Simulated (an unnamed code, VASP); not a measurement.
# GaN: VASP beside the unnamed code

Wanted: the spread between two codes on one cell, functional and k mesh. The cell is taken from a series of runs on this material, whose earlier steps may have relaxed, scaled, displaced or heated it; both programs get it as it stands.

Method: plane waves, with VASP 6.6.1 beside it; PBE, in the unnamed code.

### Step 1. Set-up

It takes space group Imm2 (No. 44, orthorhombic). Conventional cell: a = 3.219 Å, b = 3.249 Å, c = 4.523 Å, α = 90.00°, β = 90.00°, γ = 90.00°. N has 4 Ga at 1.97 to 1.98 Å nearest. Nearest to Ga lie 4 N at 1.97 to 1.98 Å. Farther neighbours and most contacts between anions are not listed.

### Step 2. VASP: zone-centre phonons, PBE

Second derivatives magnify differences that forces hide, and they need a tight electronic threshold.

Lines of VASP's logs that name or quote its potential files are left out.

Input file INCAR:

```
SYSTEM = GaN
PREC = Accurate
ENCUT = 600
EDIFF = 1E-08
NELM = 120
ISMEAR = 0
SIGMA = 0.01
LREAL = .FALSE.
ALGO = Normal
GGA = PE
NBANDS = 15
LORBIT = 11
LWAVE = .FALSE.
LCHARG = .FALSE.
ISIF = 2
IBRION = 8
LASPH = .TRUE.
GGA_COMPAT = .FALSE.
EFERMI = MIDGAP
KPAR = 2
```

Input file POSCAR:

```
GaN
1.0
    0.0104590829      2.2866991757      2.2616871258
    2.2866991757      0.0104590829      2.2616871258
    2.2971582586      2.2971582586      0.0000000000
N Ga
1 1
Direct
    0.2493779355      0.2493779355      0.2506220645
    0.0006220645      0.0006220645      0.9993779355
```

Input file KPOINTS:

```
Automatic mesh
0
Gamma
16 16 16
0 0 0
```

Potentials, in the order of the species: N and Ga_d (PBE family, release 64).

Started as:

```sh
> mpirun -np 2 vasp_std
```

Numbers of over 12 decimals in the logs are rounded to 6 here.

The log of the run:

```text
[banner, memory and clock lines left out]
running    2 mpi-ranks, on    1 nodes
 distrk:  each k-point on    1 cores,    2 groups
 distr:  one band on    1 cores,    1 groups

 POSCAR found type information on POSCAR N Ga
 POSCAR found :  2 types and       2 ions
 LDA part: xc-table for (Slater+PW92), standard interpolation
 POSCAR, INCAR and KPOINTS ok, starting setup
 FFT: planning ... GRIDC
 FFT: planning ... GRID_SOFT
 FFT: planning ... GRID
 WAVECAR not read
 entering main loop
       N       E                     dE             d eps       ncg     rms          rms(c)
DAV:   1     0.915574010227E+02    0.91557E+02   -0.10253E+04 20569   0.232E+03
DAV:   2    -0.690952541147E+01   -0.98467E+02   -0.91570E+02 21276   0.365E+02
DAV:   3    -0.140037674522E+02   -0.70942E+01   -0.70548E+01 20919   0.833E+01
DAV:   4    -0.141018737390E+02   -0.98106E-01   -0.98075E-01 24002   0.107E+01
DAV:   5    -0.141031739022E+02   -0.13002E-02   -0.13001E-02 21979   0.109E+00    0.760E+00
DAV:   6    -0.121548958402E+02    0.19483E+01   -0.52349E+00 28072   0.418E+01    0.268E+00
DAV:   7    -0.121606694477E+02   -0.57736E-02   -0.32055E-01 20891   0.724E+00    0.174E+00
DAV:   8    -0.121575523863E+02    0.31171E-02   -0.67520E-02 20933   0.363E+00    0.813E-01
DAV:   9    -0.121530139144E+02    0.45385E-02   -0.15999E-02 28423   0.296E+00    0.213E-01
DAV:  10    -0.121533951761E+02   -0.38126E-03   -0.15260E-03 21116   0.562E-01    0.101E-01
DAV:  11    -0.121533174655E+02    0.77711E-04   -0.27215E-04 27672   0.282E-01    0.830E-03
DAV:  12    -0.121533237540E+02   -0.62885E-05   -0.28567E-05 21673   0.655E-02    0.769E-03
DAV:  13    -0.121533236289E+02    0.12502E-06   -0.14306E-06 24139   0.124E-02    0.188E-03
DAV:  14    -0.121533235710E+02    0.57918E-07   -0.62797E-08 24585   0.281E-03    0.658E-04
DAV:  15    -0.121533235694E+02    0.15680E-08   -0.38959E-09 17456   0.622E-04
   1 F= -.12153324E+02 E0= -.12153324E+02  d E =0.000000E+00
 Linear response reoptimize wavefunctions to high precision
DAV:   1    -0.121533235786E+02   -0.91413E-08   -0.42005E-10 14964   0.301E-04
DAV:   2    -0.121533235786E+02   -0.12733E-10   -0.12317E-10 12234   0.122E-04
 Linear response DOF=           4
 Linear response progress:
  Degree of freedom:   1/  4
       N       E                     dE             d eps       ncg     rms          rms(c)
RMM:   1    -0.235391812506E+00   -0.23539E+00    0.13601E-01147521   0.384E+00
RMM:   2    -0.229938786583E+00    0.54530E-02   -0.86721E-03109291   0.102E+00    0.133E-01
RMM:   3    -0.231132204705E+00   -0.11934E-02   -0.13078E-03121204   0.313E-01    0.675E-02
RMM:   4    -0.232482148576E+00   -0.13499E-02   -0.31914E-04116944   0.131E-01    0.188E-02
RMM:   5    -0.232627197017E+00   -0.14505E-03   -0.16091E-05124331   0.395E-02    0.397E-03
RMM:   6    -0.232543491892E+00    0.83705E-04   -0.11898E-06117457   0.102E-02    0.166E-03
RMM:   7    -0.232519034800E+00    0.24457E-04   -0.11346E-07123582   0.307E-03    0.884E-05
RMM:   8    -0.232520551467E+00   -0.15167E-05   -0.12353E-08121452   0.701E-04    0.444E-05
RMM:   9    -0.232520185357E+00    0.36611E-06   -0.31196E-09122868   0.226E-04    0.580E-06
RMM:  10    -0.232520128047E+00    0.57310E-07   -0.25400E-09124374   0.768E-05    0.386E-06
RMM:  11    -0.232520175594E+00   -0.47547E-07   -0.25757E-09124118   0.342E-05    0.447E-07
RMM:  12    -0.232520178748E+00   -0.31547E-08   -0.25386E-09111352   0.207E-05    0.338E-07
 first order change of Fermi-energy   0.11759E-03
 force on displaced ion       1 direction 1 : -11.146   0.156   0.000
 Linear response progress:
  Degree of freedom:   2/  4
       N       E                     dE             d eps       ncg     rms          rms(c)
RMM:   1    -0.235515757030E+00   -0.23552E+00    0.13344E-01 43671   0.383E+00
RMM:   2    -0.230013909209E+00    0.55018E-02   -0.86351E-03 32952   0.101E+00    0.133E-01
RMM:   3    -0.231208144164E+00   -0.11942E-02   -0.12966E-03 36451   0.312E-01    0.673E-02
RMM:   4    -0.232558285208E+00   -0.13501E-02   -0.31187E-04 35217   0.130E-01    0.188E-02
RMM:   5    -0.232707713197E+00   -0.14943E-03   -0.16012E-05 37497   0.392E-02    0.401E-03
RMM:   6    -0.232622952001E+00    0.84761E-04   -0.11672E-06 35407   0.102E-02    0.168E-03
RMM:   7    -0.232598690296E+00    0.24262E-04   -0.10620E-07 37296   0.306E-03    0.842E-05
RMM:   8    -0.232599749150E+00   -0.10589E-05   -0.67650E-09 36926   0.697E-04    0.433E-05
RMM:   9    -0.232599469611E+00    0.27954E-06   -0.14057E-09 37026   0.216E-04    0.976E-06
RMM:  10    -0.232599355800E+00    0.11381E-06   -0.78021E-10 37086   0.774E-05    0.304E-06
RMM:  11    -0.232599379730E+00   -0.23930E-07   -0.95170E-10 37465   0.337E-05    0.935E-07
RMM:  12    -0.232599388200E+00   -0.84708E-08   -0.89705E-10 35242   0.202E-05    0.289E-07
 first order change of Fermi-energy   0.10604E-01
 force on displaced ion       1 direction 3 :   0.000   0.000 -11.035
 Linear response progress:
  Degree of freedom:   3/  4
       N       E                     dE             d eps       ncg     rms          rms(c)
RMM:   1    -0.160867604568E+00   -0.16087E+00    0.20710E-01 78795   0.868E+00
RMM:   2    -0.159204216610E+00    0.16634E-02   -0.31427E-02121630   0.165E+00    0.526E-02
RMM:   3    -0.159372137030E+00   -0.16792E-03   -0.23766E-03122667   0.403E-01    0.325E-02
RMM:   4    -0.158960635964E+00    0.41150E-03   -0.18414E-04128454   0.123E-01    0.352E-03
RMM:   5    -0.158967664388E+00   -0.70284E-05   -0.14661E-05133382   0.364E-02    0.219E-03
RMM:   6    -0.158971586070E+00   -0.39217E-05   -0.34115E-07130728   0.124E-02    0.397E-04
RMM:   7    -0.158972238747E+00   -0.65268E-06    0.15423E-07135656   0.431E-03    0.337E-04
RMM:   8    -0.158973884243E+00   -0.16455E-05    0.43989E-07128940   0.169E-03    0.536E-05
RMM:   9    -0.158973941086E+00   -0.56843E-07    0.30117E-07135326   0.623E-04    0.193E-05
RMM:  10    -0.158974040525E+00   -0.99438E-07    0.13632E-07133976   0.255E-04    0.306E-06
RMM:  11    -0.158974052092E+00   -0.11567E-07    0.10449E-07133536   0.106E-04    0.253E-06
RMM:  12    -0.158974049959E+00    0.21333E-08    0.79169E-09131029   0.552E-05    0.707E-07
 first order change of Fermi-energy  -0.11861E-04
 force on displaced ion       2 direction 1 : -11.137   0.162  -0.000
 Linear response progress:
  Degree of freedom:   4/  4
       N       E                     dE             d eps       ncg     rms          rms(c)
RMM:   1    -0.160675465418E+00   -0.16068E+00    0.21461E-01 23787   0.868E+00
RMM:   2    -0.159151473332E+00    0.15240E-02   -0.31566E-02 36439   0.164E+00    0.523E-02
RMM:   3    -0.159288889481E+00   -0.13742E-03   -0.22532E-03 37092   0.394E-01    0.324E-02
RMM:   4    -0.158876191625E+00    0.41270E-03   -0.16858E-04 38543   0.120E-01    0.347E-03
RMM:   5    -0.158878013982E+00   -0.18224E-05   -0.12564E-05 40281   0.360E-02    0.215E-03
RMM:   6    -0.158882882331E+00   -0.48683E-05   -0.58799E-07 39177   0.122E-02    0.404E-04
RMM:   7    -0.158883490997E+00   -0.60867E-06   -0.18925E-07 40880   0.428E-03    0.295E-04
RMM:   8    -0.158884918404E+00   -0.14274E-05    0.14411E-07 38803   0.165E-03    0.385E-05
RMM:   9    -0.158884924014E+00   -0.56100E-08    0.60100E-08 40225   0.623E-04    0.154E-05
 first order change of Fermi-energy  -0.94053E-02
 force on displaced ion       2 direction 3 :   0.000   0.000 -11.030
 Linear response finished
```

OUTCAR, selected parts (step 2):

```text
ion  position               nearest neighbor table
   1  0.249  0.249  0.251-   2 1.97   2 1.97   2 1.98   2 1.98
   2  0.001  0.001  0.999-   1 1.97   1 1.97   1 1.98   1 1.98

  LATTYP: Found a body centered orthorhombic cell.
 ALAT       =     3.2190896105
 B/A-ratio  =     1.0091897888
 C/A-ratio  =     1.4051718961

 Subroutine GETGRP returns: Found  4 space group operations
 (whereof  4 operations were pure point group operations)

The static configuration has the point symmetry C_2v.

 Found    621 irreducible k-points:

   k-points           NKPTS =    621   k-points in BZ     NKDIM =    621   number of bands    NBANDS=     15

   dimension x,y,z NGX =    28 NGY =   28 NGZ =   28
   dimension x,y,z NGXF=    56 NGYF=   56 NGZF=   56

   ENCUT  =  600.0 eV  44.10 Ry    6.64 a.u.   6.42  6.42  6.49*2*pi/ulx,y,z

   NELECT =      18.0000    total number of electrons

 k-points in reciprocal lattice and weights: Automatic mesh
   0.00000000  0.00000000  0.00000000       0.000
   0.06250000 -0.00000000  0.00000000       0.001
   0.12500000 -0.00000000  0.00000000       0.001
   0.18750000 -0.00000000  0.00000000       0.001
   0.25000000 -0.00000000  0.00000000       0.001
   0.31250000 -0.00000000  0.00000000       0.001
   0.37500000 -0.00000000  0.00000000       0.001
   0.43750000 -0.00000000  0.00000000       0.001
   0.50000000 -0.00000000  0.00000000       0.000
[...]
0.25000000  0.25000000  0.50000000       0.000
  -0.25000000  0.25000000  0.50000000       0.000

 average (electrostatic) potential at core
       1 -62.4201       2 -63.8821

  Total       -0.2063183     -0.2063183     -0.0129510     -0.1931410      0.0000000      0.0000000
  in kB      -13.9758036    -13.9758036     -0.8772880    -13.0831889      0.0000000      0.0000000
  external PRESSURE =      -9.6096317 kB  Pullay stress =       0.0000000 kB

  energy-cutoff  :      600.00
  volume of cell :       23.65
      direct lattice vectors                 reciprocal lattice vectors
     0.010459083  2.286699176  2.261687126    -0.219660484  0.219660484  0.221073903
     2.286699176  0.010459083  2.261687126     0.219660484 -0.219660484  0.221073903
     2.297158259  2.297158259  0.000000000     0.217660232  0.217660232 -0.221073903

 POSITION                                       TOTAL-FORCE (eV/Angst)
 -----------------------------------------------------------------------------------
      1.14858      1.14858      1.12803        -0.000000     -0.000000      0.000623
      2.29716      2.29716      0.00281         0.000000      0.000000     -0.000623
 -----------------------------------------------------------------------------------
    total drift:                                0.000000      0.000000      0.000069

 Eigenvectors and eigenvalues of the dynamical matrix
 ----------------------------------------------------

   1 f  =   15.391272 THz    96.706212 2PiTHz  513.397558 cm-1    63.653156 meV
             X         Y         Z           dx          dy          dz
      1.148579  1.148579  1.128030    -0.645296    0.645296    0.000000
      2.297158  2.297158  0.002814     0.289126   -0.289126   -0.000000

   2 f  =   15.208120 THz    95.555435 2PiTHz  507.288275 cm-1    62.895702 meV
             X         Y         Z           dx          dy          dz
      1.148579  1.148579  1.128030     0.000000   -0.000000    0.912594
      2.297158  2.297158  0.002814    -0.000000    0.000000   -0.408866

   3 f  =   15.176096 THz    95.354224 2PiTHz  506.220076 cm-1    62.763262 meV
             X         Y         Z           dx          dy          dz
      1.148579  1.148579  1.128030    -0.645351   -0.645351   -0.000000
      2.297158  2.297158  0.002814     0.289003    0.289003    0.000000

   4 f/i=    0.000838 THz     0.005262 2PiTHz    0.027937 cm-1     0.003464 meV
             X         Y         Z           dx          dy          dz
      1.148579  1.148579  1.128030     0.289126   -0.289126   -0.000000
      2.297158  2.297158  0.002814     0.645296   -0.645296   -0.000000

   5 f/i=    0.001151 THz     0.007235 2PiTHz    0.038407 cm-1     0.004762 meV
             X         Y         Z           dx          dy          dz
      1.148579  1.148579  1.128030     0.000000   -0.000000    0.408866
      2.297158  2.297158  0.002814     0.000000   -0.000000    0.912594

   6 f/i=    0.003719 THz     0.023367 2PiTHz    0.124050 cm-1     0.015380 meV
             X         Y         Z           dx          dy          dz
      1.148579  1.148579  1.128030     0.289003    0.289003   -0.000000
      2.297158  2.297158  0.002814     0.645351    0.645351   -0.000000

 ELASTIC MODULI CONTR FROM IONIC RELAXATION (kBar)
 Direction    XX          YY          ZZ          XY          YZ          ZX
 --------------------------------------------------------------------------------
 XX          -0.4631     -0.4631     -0.5149     10.9888      0.0000      0.0000
 YY          -0.4631     -0.4631     -0.5149     10.9888      0.0000      0.0000
 ZZ          -0.5149     -0.5149     -0.5725     12.2184      0.0000      0.0000
 XY          10.9888     10.9888     12.2184   -260.7529      0.0000      0.0000
 YZ           0.0000      0.0000      0.0000      0.0000   -260.1244     15.0631
 ZX           0.0000      0.0000      0.0000      0.0000     15.0631   -255.8153
 --------------------------------------------------------------------------------
```

(Part 1 of 2 ends here.)

[Lines on the potential files, build, host, timing and source positions are cut from VASP's logs without a mark.]

[Logs are printed without paths, hosts, clocks, repeated set-up lines and the standing remarks that a program may print on its own settings, such as how far it seeks lower states.]

[Hosts, paths, dates, database ids (printed as entryN), source tags and the programs' standing remarks are cut or masked in the printed files.]

[VASP runs that did not converge can be left out without a line of their own.]
